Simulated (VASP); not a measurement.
# ZrHg3 (Pm-3m) in VASP: notebook

Runs on ZrHg3. Level: PBEsol. Tasks: electric field gradients.

Program: VASP 6.6.1. These are calculated values, not measurements. Logs are shortened: lines on timing, memory, paths and dates and some standing lists are left out, and cuts for length are marked.

## Step 1: The cell of the first run

Symmetry: Pm-3m, No. 221, cubic system. The conventional cell has a = 4.276 Å, b = 4.276 Å, c = 4.276 Å, α = 90.00°, β = 90.00°, γ = 90.00°. Within 4.0 Å of Zr (site symmetry m-3m) lie 12 Hg at 3.02 Å. Hg (site symmetry 4/mmm) has 4 Zr at 3.02 Å and 8 Hg at 3.02 Å within 4.0 Å.

## Step 2: Electric field gradients, PBEsol (19.55 Å³/atom)

File INCAR:

```
  PREC = Accurate
  ENCUT = 520
  EDIFF = 1E-8
  ISMEAR = -1
  SIGMA = 0.05
  LREAL = False
  LASPH = True
  NELM = 100
  ALGO = Normal
  ISIF = 2
  LWAVE = False
  LCHARG = False
  GGA = PS
  LEFG = True
  NBANDS = 32
```

File KPOINTS:

```
regular mesh
0
Gamma
  8 8 8
```

File POSCAR:

```
ZrHg3
1.0
    4.2760892818      0.0000000000      0.0000000000
    0.0000000000      4.2760892818      0.0000000000
    0.0000000000      0.0000000000      4.2760892818
Zr Hg
1 3
Direct
    0.0000000000      0.0000000000      0.0000000000
    0.0000000000      0.5000000000      0.5000000000
    0.5000000000      0.0000000000      0.5000000000
    0.5000000000      0.5000000000      0.0000000000
```

Potentials or basis: VASP PAW PBE potentials, release 64 (Zr_sv, Hg).

Run with:

```console
cat potpaw_PBE.64/Zr_sv/POTCAR potpaw_PBE.64/Hg/POTCAR > POTCAR
mpirun -np 1 vasp_std > vasp.out
```

OUTCAR:

```text
PREC = Accurate
   ENCUT = 520
   EDIFF = 1E-8
   ISMEAR = -1
   LREAL = False
   LASPH = True
   NELM = 100
   ISIF = 2
   GGA = PS

 ion  position               nearest neighbor table
   1  0.000  0.000  0.000-   2 3.02   3 3.02   4 3.02   2 3.02   3 3.02   2 3.02   4 3.02   2 3.02
                             3 3.02   4 3.02   3 3.02   4 3.02
   2  0.000  0.500  0.500-   1 3.02   3 3.02   4 3.02   1 3.02   4 3.02   1 3.02   3 3.02   1 3.02
                             3 3.02   4 3.02   4 3.02   3 3.02
   3  0.500  0.000  0.500-   1 3.02   2 3.02   4 3.02   1 3.02   4 3.02   2 3.02   4 3.02   4 3.02
                             1 3.02   2 3.02   1 3.02   2 3.02
   4  0.500  0.500  0.000-   1 3.02   2 3.02   3 3.02   2 3.02   3 3.02   1 3.02   3 3.02   3 3.02
                             1 3.02   2 3.02   2 3.02   1 3.02

  LATTYP: Found a simple cubic cell.
 ALAT       =     4.2760892818

  Lattice vectors:

 A1 = (   4.2760892818,   0.0000000000,   0.0000000000)
 A2 = (   0.0000000000,   4.2760892818,   0.0000000000)
 A3 = (   0.0000000000,   0.0000000000,   4.2760892818)

Analysis of symmetry for initial positions (statically):
=====================================================================
 Subroutine PRICEL returns:
 Original cell was already a primitive cell.

 Routine SETGRP: Setting up the symmetry group for a
 simple cubic supercell.

 Subroutine GETGRP returns: Found 48 space group operations
 (whereof 48 operations were pure point group operations)
 out of a pool of 48 trial point group operations.

The static configuration has the point symmetry O_h .

Analysis of symmetry for dynamics (positions and initial velocities):
=====================================================================
 Subroutine PRICEL returns:
 Original cell was already a primitive cell.

 Routine SETGRP: Setting up the symmetry group for a
 simple cubic supercell.

 Subroutine GETGRP returns: Found 48 space group operations
 (whereof 48 operations were pure point group operations)
 out of a pool of 48 trial point group operations.

The dynamic configuration has the point symmetry O_h .

 Subroutine INISYM returns: Found 48 space group operations
 (whereof 48 operations are pure point group operations),
 and found     1 'primitive' translations

----------------------------------------------------------------------------------------

                                     Primitive cell

  volume of cell :      78.1880

  direct lattice vectors                    reciprocal lattice vectors
     4.276089282  0.000000000  0.000000000     0.233858541  0.000000000  0.000000000
     0.000000000  4.276089282  0.000000000     0.000000000  0.233858541  0.000000000
     0.000000000  0.000000000  4.276089282     0.000000000  0.000000000  0.233858541

  length of vectors
     4.276089282  4.276089282  4.276089282     0.233858541  0.233858541  0.233858541

  position of ions in fractional coordinates (direct lattice)
     0.000000000  0.000000000  0.000000000
     0.000000000  0.500000000  0.500000000
     0.500000000  0.000000000  0.500000000
     0.500000000  0.500000000  0.000000000

  ion indices of the primitive-cell ions
   primitive index   ion index
                 1           1
                 2           2
                 3           3
                 4           4

----------------------------------------------------------------------------------------

 KPOINTS: regular mesh

Automatic generation of k-mesh.
 Grid dimensions read from file:
 generate k-points for:    8    8    8

 Generating k-lattice:

  Cartesian coordinates                     Fractional coordinates (reciprocal lattice)
     0.029232318  0.000000000  0.000000000     0.125000000  0.000000000  0.000000000
[... 46 lines left out ...]
   ions per type =               1   3
   NGX,Y,Z   is equivalent  to a cutoff of  12.44, 12.44, 12.44 a.u.
   NGXF,Y,Z  is equivalent  to a cutoff of  24.88, 24.88, 24.88 a.u.
 SYSTEM =  unknown system
   PREC   = accura    normal or accurate (medium, high low for compatibility)
   ISTART =      0    job   : 0-new  1-cont  2-samecut
   ICHARG =      2    charge: 1-file 2-atom 10-const
   ISPIN  =      1    spin polarized calculation?
   LNONCOLLINEAR =      F non collinear calculations
   LSORBIT =      F    spin-orbit coupling
   LASPH  =      T    aspherical Exc in radial PAW
   ENCUT  =  520.0 eV  38.22 Ry    6.18 a.u.   7.95  7.95  7.95*2*pi/ulx,y,z
   NELM   =    100;   NELMIN=  2; NELMDL= -5     # of ELM steps
   EDIFF  = 0.1E-07   stopping-criterion for ELM
   LREAL  =      F    real-space projection
   EDIFFG = 0.1E-06   stopping-criterion for IOM
   NSW    =      0    number of steps for IOM
   IBRION =     -1    ionic relax: 0-MD 1-quasi-New 2-CG
   NFREE  =      0    steps in history (QN), initial steepest desc. (CG)
   ISIF   =      2    stress and relaxation
   ISYM   =      2    0-nonsym 1-usesym 2-fastsym
   POTIM  = 0.5000    time-step for ionic-motion
   TEBEG  =    0.0;   TEEND  =   0.0 temperature during run
   PSTRESS=    0.0 pullay stress
   NELECT =      48.0000    total number of electrons
   NUPDOWN=      -1.0000    fix difference up-down
   EMIN   =  10.00;   EMAX   =-10.00  energy-range for DOS
   EFERMI =   0.00;   METHOD = LEGACY
   ISMEAR =    -1;   SIGMA  =   0.05  broadening in eV -4-tet -1-fermi 0-gaus
   EFERMI_NEDOS =   21; number of points for ismear=-14 and -15
   IALGO  =     38    algorithm
   IMIX   =      4    mixing-type and parameters
     AMIX     =   0.40;   BMIX     =  1.00
     AMIX_MAG =   1.60;   BMIX_MAG =  1.00
  volume/ion in A,a.u.               =      19.55       131.91
  Fermi-wavevector in a.u.,A,eV,Ry     =   1.391367  2.629303 26.339561  1.935903
  Thomas-Fermi vector in A             =   2.515213
   LORBIT       =      0    0 simple, 1 ext, 2 COOP (PROOUT), +10 PAW based schemes
   GGA     = PS    functional components
   LHFCALC =     F    Hartree Fock is set to
   AEXX    =    0.0000 exact exchange contribution
   IVDW    =     0    specifies the selected vdW correction
   LEPSILON=     F    determine dielectric tensor
   LRPA    =     F    only Hartree local field effects (RPA)
 non-spin polarized calculation
  energy-cutoff  :      520.00
  volume of cell :       78.19
 maximum number of plane-waves:      2176
 NGX is ok and might be reduce to    32
   NGX = 15   NGY = 15   NGZ = 15

 number of electron      48.0000009 magnetization

 Free energy of the ion-electron system (eV)
  ---------------------------------------------------
  ext. energy  EPLUGINS =         0.00000000
  ---------------------------------------------------
  free energy    TOTEN  =       -11.43535947 eV

  energy without entropy =      -11.40495228  energy(sigma->0) =      -11.42015587

 E-fermi :   5.9197     XC(G=0): -12.1156

 val. band max:        5.9157029529   @ k =   0.2500   0.2500   0.2500
 cond. band min:       5.9344312770   @ k =   0.2500   0.2500   0.0000
 fundamental gap:      0.0187283241
 Fermi energy:         5.9196824763

 k-point     1 :       0.0000    0.0000    0.0000
  band No.  band energies     occupation
      1     -43.0966      2.00000
      2     -21.1698      2.00000
      3     -21.1698      2.00000
      4     -21.1698      2.00000
      5      -4.1269      2.00000
      6      -2.8270      2.00000
[... 829 lines left out ...]
     31      12.2614      0.00000
     32      13.9384      0.00000

 [... further k-points ...]

------------------------ aborting loop because EDIFF is reached ----------------------------------------

  FORCE on cell =-STRESS in cart. coord.  units (eV):
  Direction    XX          YY          ZZ          XY          YZ          ZX
  --------------------------------------------------------------------------------------
  -------------------------------------------------------------------------------------
  Total        3.8365550      3.8365550      3.8365550      0.0000000     -0.0000000     -0.0000000
  in kB       78.6161402     78.6161402     78.6161402      0.0000000     -0.0000000     -0.0000000
  external PRESSURE =      78.6161402 kB  Pullay stress =       0.0000000 kB

 VOLUME and BASIS-vectors are now :
 -----------------------------------------------------------------------------
  energy-cutoff  :      520.00
  volume of cell :       78.19
      direct lattice vectors                 reciprocal lattice vectors
     4.276089282  0.000000000  0.000000000     0.233858541  0.000000000  0.000000000
     0.000000000  4.276089282  0.000000000     0.000000000  0.233858541  0.000000000
     0.000000000  0.000000000  4.276089282     0.000000000  0.000000000  0.233858541

 POSITION                                       TOTAL-FORCE (eV/Angst)
 -----------------------------------------------------------------------------------
      0.00000      0.00000      0.00000         0.000000      0.000000      0.000000
      0.00000      2.13804      2.13804         0.000000      0.000000      0.000000
      2.13804      0.00000      2.13804         0.000000      0.000000      0.000000
      2.13804      2.13804      0.00000         0.000000      0.000000      0.000000
 -----------------------------------------------------------------------------------
    total drift:                                0.000000     -0.000000     -0.000000

  FREE ENERGIE OF THE ION-ELECTRON SYSTEM (eV)
  ---------------------------------------------------
  free  energy   TOTEN  =       -11.4353594740 eV

  energy  without entropy=      -11.4049522752  energy(sigma->0) =      -11.42015587

 Electric field gradients (V/A^2)
---------------------------------------------------------------------
 ion       V_xx      V_yy      V_zz      V_xy      V_xz      V_yz
---------------------------------------------------------------------
   1      -0.000    -0.000    -0.000    -0.000    -0.000     0.000
   2     226.097  -113.048  -113.048    -0.000    -0.000     0.000
   3    -113.048   226.097  -113.048    -0.000    -0.000    -0.000
   4    -113.048  -113.048   226.097     0.000    -0.000    -0.000
---------------------------------------------------------------------

 Electric field gradients after diagonalization (V/A^2)
 (convention: |V_zz| > |V_xx| > |V_yy|)
----------------------------------------------------------------------
 ion       V_xx      V_yy      V_zz     asymmetry (V_yy - V_xx)/ V_zz
----------------------------------------------------------------------
   1      -0.000    -0.000    -0.000      -0.327
   2    -113.048  -113.048   226.097       0.000
   3    -113.048  -113.048   226.097       0.000
   4    -113.048  -113.048   226.097       0.000
----------------------------------------------------------------------

           NMR quadrupolar parameters

 Cq : quadrupolar parameter    Cq=e*Q*V_zz/h
 eta: asymmetry parameters     (V_yy - V_xx)/ V_zz
 Q  : nuclear electric quadrupole moment in mb (millibarn)
----------------------------------------------------------------------
 ion       Cq(MHz)       eta       Q (mb)
----------------------------------------------------------------------
   1      -0.000      -0.327       1.000
   2       0.547       0.000       1.000
   3       0.547       0.000       1.000
   4       0.547       0.000       1.000
----------------------------------------------------------------------
```

Run time: 54 s. Hardware: 1 thread of Intel Xeon Platinum 8488C (Sapphire Rapids), shared host; peak memory 0.22 GiB.

What came out:

| Item | Value |
| --- | --- |
| Free energy | -11.4354 eV |
| Pressure | 7.9 GPa |
| Band gap on the k mesh | zero (bands 24 and 25 overlap by 2.22 eV) |
| Largest electric field gradient by atom | Zr -0.0; Hg +226.1 V/Å² |

Electric field gradients, principal values (V/Å²):
```csv
atom,least,middle,greatest (by size)
1 Zr,0.000,0.000,0.000
2 Hg,-113.048,-113.048,226.097
3 Hg,-113.048,-113.048,226.097
4 Hg,-113.048,-113.048,226.097
```

Caveat: the cell stands under pressure; without QUAD_EFG the Cq values of the log hold for a quadrupole moment of 1 mb, not for the nuclei; the PAW data sets were made with another functional, which shifts forces and pressure a little; spin-orbit coupling is left out, which moves the levels of the heavy elements.

## Step 3: Electric field gradients, PBEsol (20.38 Å³/atom)

This run uses another cell than the first one, of 20.38 Å³/atom.

File INCAR:

```
SYSTEM = ZrHg3
ALGO = Normal
EDIFF = 1E-8
ENCUT = 520
GGA = PS
ISIF = 2
ISMEAR = -1
LASPH = .True.
LCHARG = .False.
LEFG = .True.
LREAL = .False.
LWAVE = .False.
NBANDS = 32
NELM = 60
PREC = Accurate
SIGMA = 0.05
```

File KPOINTS:

```
k-points
0
Gamma
  8 8 8
  0 0 0
```

File POSCAR:

```
ZrHg3
1.0
    4.3359024730      0.0000000000      0.0000000000
    0.0000000000      4.3359024730      0.0000000000
    0.0000000000      0.0000000000      4.3359024730
Zr Hg
1 3
Direct
    0.0000000000      0.0000000000      0.0000000000
    0.0000000000      0.5000000000      0.5000000000
    0.5000000000      0.0000000000      0.5000000000
    0.5000000000      0.5000000000      0.0000000000
```

Potentials or basis: VASP PAW PBE potentials, release 64 (Zr_sv, Hg).

Run with:

```console
cat potpaw_PBE.64/Zr_sv/POTCAR potpaw_PBE.64/Hg/POTCAR > POTCAR
mpirun -np 1 vasp_std > vasp.out
```

OUTCAR:

```text
SYSTEM = ZrHg3
   EDIFF = 1E-8
   ENCUT = 520
   GGA = PS
   ISIF = 2
   ISMEAR = -1
   LASPH = .True.
   LREAL = .False.
   NELM = 60
   PREC = Accurate

 ion  position               nearest neighbor table
   1  0.000  0.000  0.000-   2 3.07   3 3.07   4 3.07   2 3.07   3 3.07   2 3.07   4 3.07   2 3.07
                             3 3.07   4 3.07   3 3.07   4 3.07
   2  0.000  0.500  0.500-   1 3.07   3 3.07   4 3.07   1 3.07   4 3.07   1 3.07   3 3.07   1 3.07
                             3 3.07   4 3.07   4 3.07   3 3.07
   3  0.500  0.000  0.500-   1 3.07   2 3.07   4 3.07   1 3.07   4 3.07   2 3.07   4 3.07   4 3.07
                             1 3.07   2 3.07   1 3.07   2 3.07
   4  0.500  0.500  0.000-   1 3.07   2 3.07   3 3.07   2 3.07   3 3.07   1 3.07   3 3.07   3 3.07
                             1 3.07   2 3.07   2 3.07   1 3.07

  LATTYP: Found a simple cubic cell.
 ALAT       =     4.3359024730

  Lattice vectors:

 A1 = (   4.3359024730,   0.0000000000,   0.0000000000)
 A2 = (   0.0000000000,   4.3359024730,   0.0000000000)
 A3 = (   0.0000000000,   0.0000000000,   4.3359024730)

Analysis of symmetry for initial positions (statically):
=====================================================================
 Subroutine PRICEL returns:
 Original cell was already a primitive cell.

 Routine SETGRP: Setting up the symmetry group for a
 simple cubic supercell.

 Subroutine GETGRP returns: Found 48 space group operations
 (whereof 48 operations were pure point group operations)
 out of a pool of 48 trial point group operations.

The static configuration has the point symmetry O_h .

Analysis of symmetry for dynamics (positions and initial velocities):
[... 1013 lines left out ...]
  FORCE on cell =-STRESS in cart. coord.  units (eV):
  Direction    XX          YY          ZZ          XY          YZ          ZX
  --------------------------------------------------------------------------------------
  -------------------------------------------------------------------------------------
  Total        1.2610464      1.2610464      1.2610464      0.0000000      0.0000000     -0.0000000
  in kB       24.7858116     24.7858116     24.7858116      0.0000000      0.0000000     -0.0000000
  external PRESSURE =      24.7858116 kB  Pullay stress =       0.0000000 kB

 VOLUME and BASIS-vectors are now :
 -----------------------------------------------------------------------------
  energy-cutoff  :      520.00
  volume of cell :       81.52
      direct lattice vectors                 reciprocal lattice vectors
     4.335902473  0.000000000  0.000000000     0.230632494  0.000000000  0.000000000
     0.000000000  4.335902473  0.000000000     0.000000000  0.230632494  0.000000000
     0.000000000  0.000000000  4.335902473     0.000000000  0.000000000  0.230632494

 POSITION                                       TOTAL-FORCE (eV/Angst)
 -----------------------------------------------------------------------------------
      0.00000      0.00000      0.00000         0.000000      0.000000      0.000000
      0.00000      2.16795      2.16795         0.000000      0.000000      0.000000
      2.16795      0.00000      2.16795         0.000000      0.000000      0.000000
      2.16795      2.16795      0.00000         0.000000      0.000000      0.000000
 -----------------------------------------------------------------------------------
    total drift:                                0.000000     -0.000000     -0.000000

  FREE ENERGIE OF THE ION-ELECTRON SYSTEM (eV)
  ---------------------------------------------------
  free  energy   TOTEN  =       -11.5426551549 eV

  energy  without entropy=      -11.5106839071  energy(sigma->0) =      -11.52666953

 Electric field gradients (V/A^2)
---------------------------------------------------------------------
 ion       V_xx      V_yy      V_zz      V_xy      V_xz      V_yz
---------------------------------------------------------------------
   1       0.000     0.000     0.000    -0.000     0.000    -0.000
   2     218.925  -109.462  -109.462    -0.000     0.000    -0.000
   3    -109.462   218.925  -109.462     0.000     0.000    -0.000
   4    -109.462  -109.462   218.925    -0.000     0.000    -0.000
---------------------------------------------------------------------

 Electric field gradients after diagonalization (V/A^2)
 (convention: |V_zz| > |V_xx| > |V_yy|)
----------------------------------------------------------------------
 ion       V_xx      V_yy      V_zz     asymmetry (V_yy - V_xx)/ V_zz
----------------------------------------------------------------------
   1       0.000     0.000     0.000      -0.086
   2    -109.462  -109.462   218.925       0.000
   3    -109.462  -109.462   218.925       0.000
   4    -109.462  -109.462   218.925       0.000
----------------------------------------------------------------------

           NMR quadrupolar parameters

 Cq : quadrupolar parameter    Cq=e*Q*V_zz/h
 eta: asymmetry parameters     (V_yy - V_xx)/ V_zz
 Q  : nuclear electric quadrupole moment in mb (millibarn)
----------------------------------------------------------------------
 ion       Cq(MHz)       eta       Q (mb)
----------------------------------------------------------------------
   1       0.000      -0.086       1.000
   2       0.529       0.000       1.000
   3       0.529       0.000       1.000
   4       0.529       0.000       1.000
----------------------------------------------------------------------
```

It took 56 s on 1 thread of Intel Xeon Platinum 8488C (Sapphire Rapids), shared host; peak memory 0.23 GiB.

Results:

* Free energy: -11.5427 eV
* Pressure: 2.5 GPa
* Band gap on the k mesh: zero (bands 24 and 25 overlap by 2.12 eV)
* Largest electric field gradient by atom: Zr +0.0; Hg +218.9 V/Å²

Electric field gradients, principal values (V/Å²):
```tsv
atom	least	middle	greatest (by size)
1 Zr	0.000	0.000	0.000
2 Hg	-109.462	-109.462	218.925
3 Hg	-109.462	-109.462	218.925
4 Hg	-109.462	-109.462	218.925
```

Caveat: without QUAD_EFG the Cq values of the log hold for a quadrupole moment of 1 mb, not for the nuclei; the PAW data sets were made with another functional, which shifts forces and pressure a little; spin-orbit coupling is left out, which moves the levels of the heavy elements.

(Continued in part 2 of 2.)
